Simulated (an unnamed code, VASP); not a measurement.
# CrTe in two plane-wave programs, part 2 of 3

Wanted: the spread between two codes on one cell, functional and k mesh. The cell is taken from a series of VASP runs on this material, whose earlier steps may have relaxed, scaled or displaced it; both programs get it as it stands.

VASP 6.6.1 and the unnamed code.

So far: Set-up; the unnamed code: relaxation of cell and atoms, PBE.

In doubt: warnings of the run leave room for a lower electronic state, so energies may not be the lowest and differences between runs may mislead.

## Step 3: VASP: relaxation of cell and atoms, PBE

Level of this step: PBE, spin-polarised from a ferromagnetic start; plane waves and PAW (Te, Cr_pv) (VASP).

The same cell, functional, mesh and smearing now go to VASP, with its own data sets and cutoff.

Lines of VASP's logs that name or quote its potential files are left out.

Contents of INCAR:

```
SYSTEM = CrTe
PREC = Accurate
ENCUT = 450
EDIFF = 1E-06
NELM = 100
ISMEAR = 0
SIGMA = 0.05
LREAL = .FALSE.
ALGO = Normal
GGA = PE
NBANDS = 30
ISPIN = 2
MAGMOM = 0 0 3 3
LASPH = .TRUE.
LMAXMIX = 4
LORBIT = 11
LWAVE = .FALSE.
LCHARG = .FALSE.
KPAR = 8
IBRION = 2
NSW = 50
ISIF = 3
EDIFFG = -0.006
```

Contents of POSCAR:

```
CrTe
1.0
    4.1232469299      0.0000000000      0.0000000000
   -2.0616234650      3.5708365873      0.0000000000
    0.0000000000      0.0000000000      6.3062826452
Te Cr
2 2
Direct
    0.6666666667      0.3333333333      0.7500000000
    0.3333333333      0.6666666667      0.2500000000
    0.0000000000      0.0000000000      0.5000000000
    0.0000000000      0.0000000000      0.0000000000
```

Contents of KPOINTS:

```
Automatic mesh
0
Gamma
10 10 6
0 0 0
```

The projector-augmented-wave data sets are Te and Cr_pv (PBE family, release 64).

Run with:

```
$ mpirun -np 8 vasp_std
```

Numbers of over 12 decimals in the logs are rounded to 6 here.

Output:

```text
[banner, memory and clock lines left out]
running    8 mpi-ranks, on    1 nodes
 distrk:  each k-point on    1 cores,    8 groups
 distr:  one band on    1 cores,    1 groups

 POSCAR found type information on POSCAR TeCr
 POSCAR found :  2 types and       4 ions
|                                                                             |
|           W    W    AA    RRRRR   N    N  II  N    N   GGGG   !!!           |
|           W    W   A  A   R    R  NN   N  II  NN   N  G    G  !!!           |
|           W    W  A    A  R    R  N N  N  II  N N  N  G       !!!           |
|           W WW W  AAAAAA  RRRRR   N  N N  II  N  N N  G  GGG   !            |
|           WW  WW  A    A  R   R   N   NN  II  N   NN  G    G                |
|           W    W  A    A  R    R  N    N  II  N    N   GGGG   !!!           |
|                                                                             |
|     For optimal performance we recommend to set                             |
|       NCORE = 2 up to number-of-cores-per-socket                            |
|     NCORE specifies how many cores store one orbital (NPAR=cpu/NCORE).      |
|     This setting can greatly improve the performance of VASP for DFT.       |
|     The default, NCORE=1 might be grossly inefficient on modern             |
|     multi-core architectures or massively parallel machines. Do your        |
|     Unfortunately you need to use the default for GW and RPA                |
|     calculations (for HF NCORE is supported but not extensively tested      |
|     yet).                                                                   |
|                                                                             |

 LDA part: xc-table for (Slater+PW92), standard interpolation
 POSCAR, INCAR and KPOINTS ok, starting setup
 FFT: planning ... GRIDC
 FFT: planning ... GRID_SOFT
 FFT: planning ... GRID
 WAVECAR not read
 entering main loop
       N       E                     dE             d eps       ncg     rms          rms(c)
DAV:   1     0.288993735937E+03    0.28899E+03   -0.16994E+04  7488   0.103E+03
DAV:   2    -0.103601541073E+02   -0.29935E+03   -0.28593E+03  7026   0.306E+02
DAV:   3    -0.256574835608E+02   -0.15297E+02   -0.14939E+02  8022   0.747E+01
DAV:   4    -0.260087893494E+02   -0.35131E+00   -0.35069E+00  7910   0.104E+01
DAV:   5    -0.260225701811E+02   -0.13781E-01   -0.13778E-01  9798   0.199E+00    0.119E+01
DAV:   6    -0.260810960875E+02   -0.58526E-01   -0.11423E+01  7332   0.286E+01    0.129E+01
DAV:   7    -0.253575359505E+02    0.72356E+00   -0.25153E+00  7342   0.162E+01    0.503E+00
DAV:   8    -0.254278582545E+02   -0.70322E-01   -0.18800E-01  7642   0.238E+00    0.341E+00
DAV:   9    -0.254427683072E+02   -0.14910E-01   -0.42449E-02  7488   0.123E+00    0.140E+00
DAV:  10    -0.254473851266E+02   -0.46168E-02   -0.89390E-03  7692   0.595E-01    0.685E-01
DAV:  11    -0.254467639924E+02    0.62113E-03   -0.41916E-03  8160   0.442E-01    0.268E-01
DAV:  12    -0.254470065803E+02   -0.24259E-03   -0.64125E-04  8216   0.138E-01    0.880E-02
DAV:  13    -0.254470400988E+02   -0.33518E-04   -0.86203E-05  8530   0.591E-02    0.330E-02
DAV:  14    -0.254470448101E+02   -0.47113E-05   -0.23589E-05  7562   0.233E-02    0.164E-02
DAV:  15    -0.254470457085E+02   -0.89838E-06   -0.64840E-06  7074   0.179E-02
   1 F= -.25447046E+02 E0= -.25445934E+02  d E =-.254470E+02  mag=     7.8134
 curvature:   0.00 expect dE= 0.000E+00 dE for cont linesearch  0.000E+00
 trial: gam= 0.00000 g(F)=  0.687E-47 g(S)=  0.100E-03 ort = 0.000E+00 (trialstep = 0.100E+01)
 search vector abs. value=  0.100E-03
 bond charge predicted
       N       E                     dE             d eps       ncg     rms          rms(c)
DAV:   1    -0.254488859714E+02   -0.18412E-02   -0.27716E-02  7302   0.154E+00    0.405E-01
DAV:   2    -0.254474369245E+02    0.14490E-02   -0.99882E-03  7444   0.977E-01    0.372E-01
DAV:   3    -0.254471565199E+02    0.28040E-03   -0.83405E-04  7600   0.296E-01    0.754E-02
DAV:   4    -0.254470999816E+02    0.56538E-04   -0.16940E-04  7734   0.736E-02    0.457E-02
DAV:   5    -0.254470816907E+02    0.18291E-04   -0.38613E-05  7622   0.361E-02    0.196E-02
DAV:   6    -0.254470787809E+02    0.29099E-05   -0.33296E-06  7326   0.126E-02    0.146E-02
DAV:   7    -0.254470780638E+02    0.71703E-06   -0.98729E-07  4434   0.816E-03
   2 F= -.25447078E+02 E0= -.25446010E+02  d E =-.323554E-04  mag=     7.8221
 trial-energy change:   -0.000032  1 .order   -0.000055   -0.000100   -0.000010
 step:   1.1122(harm=  1.1122)  dis= 0.00000  next Energy=   -25.447101 (dE=-0.558E-04)
 reached required accuracy - stopping structural energy minimisation
```

OUTCAR, selected parts (step 3):

```text
ion  position               nearest neighbor table
   1  0.667  0.333  0.750-   3 2.86   4 2.86   3 2.86   4 2.86   3 2.86   4 2.86
   2  0.333  0.667  0.250-   3 2.86   4 2.86   3 2.86   4 2.86   3 2.86   4 2.86
   3  0.000  0.000  0.500-   1 2.86   2 2.86   2 2.86   1 2.86   1 2.86   2 2.86   4 3.15   4 3.15

  LATTYP: Found a hexagonal cell.
 ALAT       =     4.1232469299
 C/A-ratio  =     1.5294457869

 Subroutine GETGRP returns: Found 24 space group operations
 (whereof 12 operations were pure point group operations)

The static configuration has the point symmetry D_3d.
 The point group associated with its full space group is D_6h.

 Found     56 irreducible k-points:

   k-points           NKPTS =     56   k-points in BZ     NKDIM =     56   number of bands    NBANDS=     30

   dimension x,y,z NGX =    30 NGY =   30 NGZ =   48
   dimension x,y,z NGXF=    60 NGYF=   60 NGZF=   96

   ENCUT  =  450.0 eV  33.07 Ry    5.75 a.u.   7.13  7.13 10.91*2*pi/ulx,y,z

   NELECT =      36.0000    total number of electrons

 k-points in reciprocal lattice and weights: Automatic mesh
   0.00000000  0.00000000  0.00000000       0.002
   0.10000000 -0.00000000  0.00000000       0.010
   0.20000000 -0.00000000  0.00000000       0.010
   0.30000000 -0.00000000  0.00000000       0.010
   0.40000000  0.00000000  0.00000000       0.010
   0.50000000  0.00000000  0.00000000       0.005
   0.10000000  0.10000000  0.00000000       0.010
   0.20000000  0.10000000  0.00000000       0.020
   0.30000000  0.10000000  0.00000000       0.020
[...]
0.40000000  0.20000000  0.50000000       0.010
   0.30000000  0.30000000  0.50000000       0.010

 average (electrostatic) potential at core
       1 -87.2252       2 -87.2252       3 -68.4130       4 -68.4130

 E-fermi :   7.7549

 spin component 1
 k-point     1 :       0.0000    0.0000    0.0000
  band No.  band energies     occupation
    ...
     18       6.5594      1.00000
     19       6.6076      1.00000
     20       6.6076      1.00000
     21       7.3712      1.00000
     22       7.4330      1.00000
     23       9.4044      0.00000
     24       9.4044      0.00000
     25       9.9022      0.00000
     26      10.0944      0.00000
     27      12.4543      0.00000
    ...

 k-point     2 :       0.1000   -0.0000    0.0000
  band No.  band energies     occupation
    ...
     18       6.4709      1.00000
     19       6.5567      1.00000
     20       6.6715      1.00000
     21       7.4129      1.00000
     22       7.7207      0.83363
     23       8.7237      0.00000
     24       9.3174      0.00000
     25      10.5864      0.00000
     26      10.8550      0.00000
     27      12.3894      0.00000
    ...

 k-point     3 :       0.2000   -0.0000    0.0000
  band No.  band energies     occupation
    ...
     17       6.2118      1.00000
     18       6.3924      1.00000
     19       6.5496      1.00000
     20       6.6504      1.00000
     21       7.3349      1.00000
     22       8.0094      0.00000
     23       8.2523      0.00000
     24       9.2619      0.00000
     25      10.9689      0.00000
     26      11.7869      0.00000
    ...

 k-point     4 :       0.3000   -0.0000    0.0000
  band No.  band energies     occupation
    ...
     18       6.3356      1.00000
     19       6.4622      1.00000
     20       6.5414      1.00000
     21       7.1350      1.00000
     22       7.5042      1.00000
     23       8.4633      0.00000
     24       9.3560      0.00000
     25      10.8282      0.00000
     26      11.3098      0.00000
     27      11.7126      0.00000
    ...

 k-point     5 :       0.4000    0.0000    0.0000
  band No.  band energies     occupation
    ...
     18       6.2906      1.00000
     19       6.2937      1.00000
     20       6.5361      1.00000
     21       6.7796      1.00000
     22       7.2736      1.00000
     23       8.3255      0.00000
     24       9.4794      0.00000
     25      10.6910      0.00000
     26      11.2662      0.00000
     27      11.3041      0.00000
    ...

 k-point     6 :       0.5000    0.0000    0.0000
  band No.  band energies     occupation
    ...
     18       6.2630      1.00000
     19       6.3441      1.00000
     20       6.5349      1.00000
     21       6.5722      1.00000
     22       7.2263      1.00000
     23       8.2450      0.00000
     24       9.5303      0.00000
     25      10.6418      0.00000
     26      11.1370      0.00000
     27      11.3567      0.00000
    ...

  Total        0.0087347      0.0087347     -0.0074091     -0.0000000      0.0000000     -0.0000000
  in kB        0.1504461      0.1504461     -0.1276145     -0.0000000      0.0000000     -0.0000000
  external PRESSURE =       0.0577592 kB  Pullay stress =       0.0000000 kB

  energy-cutoff  :      450.00
  volume of cell :       93.02
      direct lattice vectors                 reciprocal lattice vectors
     4.126272263 -0.000000000 -0.000000000     0.242349495  0.139920546 -0.000000000
    -2.063136132  3.573456603  0.000000000     0.000000000  0.279841093 -0.000000000
     0.000000000  0.000000000  6.308581616     0.000000000 -0.000000000  0.158514237

 POSITION                                       TOTAL-FORCE (eV/Angst)
 -----------------------------------------------------------------------------------
      2.06314      1.19115      4.73144        -0.000000      0.000000      0.000000
     -0.00000      2.38230      1.57715         0.000000     -0.000000      0.000000
      0.00000      0.00000      3.15429        -0.000000      0.000000      0.000000
      4.12627     -0.00000     -0.00000        -0.000000      0.000000      0.000000
 -----------------------------------------------------------------------------------
    total drift:                               -0.000000      0.000000     -0.000000

  FREE ENERGIE OF THE ION-ELECTRON SYSTEM (eV)
  ---------------------------------------------------
  free  energy   TOTEN  =       -25.4470780638 eV

  energy  without entropy=      -25.4449428776  energy(sigma->0) =      -25.44601047

 reached required accuracy - stopping structural energy minimisation

 total charge
# of ion       s       p       d       tot
------------------------------------------
    1        1.358   2.028   0.045   3.430
    2        1.358   2.028   0.045   3.430
    3        0.218   6.161   4.160  10.540
    4        0.218   6.161   4.160  10.540
--------------------------------------------------
tot          3.153  16.377   8.410  27.940

 magnetization (x)
# of ion       s       p       d       tot
------------------------------------------
    1        0.011  -0.147   0.023  -0.113
    2        0.011  -0.147   0.023  -0.113
    3        0.051   0.036   3.568   3.656
    4        0.051   0.036   3.568   3.656
--------------------------------------------------
tot          0.124  -0.221   7.183   7.085

[... 6 further parts left out ...]
```

CONTCAR:

```
CrTe
   1.00000000000000
     4.1262722634213693   -0.0000000000000424   -0.0000000000000000
    -2.0631361317607579    3.5734566029842947    0.0000000000000000
     0.0000000000000000    0.0000000000000000    6.3085816156733854
  Te              Cr
     2     2
Direct
     0.6666666667000030    0.3333333332999970    0.7500000000000000
     0.3333333332999970    0.6666666667000030    0.2500000000000000
     0.0000000000000000    0.0000000000000000    0.5000000000000000
     1.0000000000000000    0.0000000000000000    0.0000000000000000
```

The run keeps the 24 symmetry operations of its start, so it cannot find a distortion of lower symmetry.

## Step 4: Comparison

Known differences besides the potentials themselves: both relaxations stop at a tolerance, which leaves soft axes loose, and VASP keeps its plane-wave basis; the data sets hold 60 valence electrons in the unnamed code (default PAW (the set named soft_2) files) and 36 in VASP; the cutoff is 420 eV in the unnamed code and 450 eV in VASP; the unnamed code adds a Pulay correction to the stress that steers its cell, VASP none; site moments are counted in spheres of each program's own size. Total energies have different zeros and are not compared.

Compared:

```tsv
quantity	unnamed code	VASP	difference
volume (Å³)	93.39	93.02	+0.39 %
edge a after relaxation, in the typed setting (Å)	4.131	4.126	+0.12 %
edge c after relaxation, in the typed setting (Å)	6.318	6.309	+0.16 %
total moment (μB)	7.84	7.82	+0.01
moment on Cr3 (μB)	3.67	3.66	+0.02
moment on Cr4 (μB)	3.67	3.66	+0.02
moment on Te1 (μB)	-0.10	-0.11	+0.01
moment on Te2 (μB)	-0.10	-0.11	+0.01
```

The walks stopped with 0.00 GPa left in the unnamed code and 0.01 GPa in VASP; each walk ends within a tolerance, so the volume difference is uncertain by about these residues over the bulk modulus, most in soft cells.

(Part 2 of 3 ends here.)

[Lines on the potential files, build, host, timing and source positions are cut from VASP's logs without a mark.]

[Logs are printed without paths, hosts, clocks, repeated set-up lines and the standing remarks that a program may print on its own settings, such as how far it seeks lower states.]

[Hosts, paths, dates, database ids (printed as entryN), source tags and the programs' standing remarks are cut or masked in the printed files.]
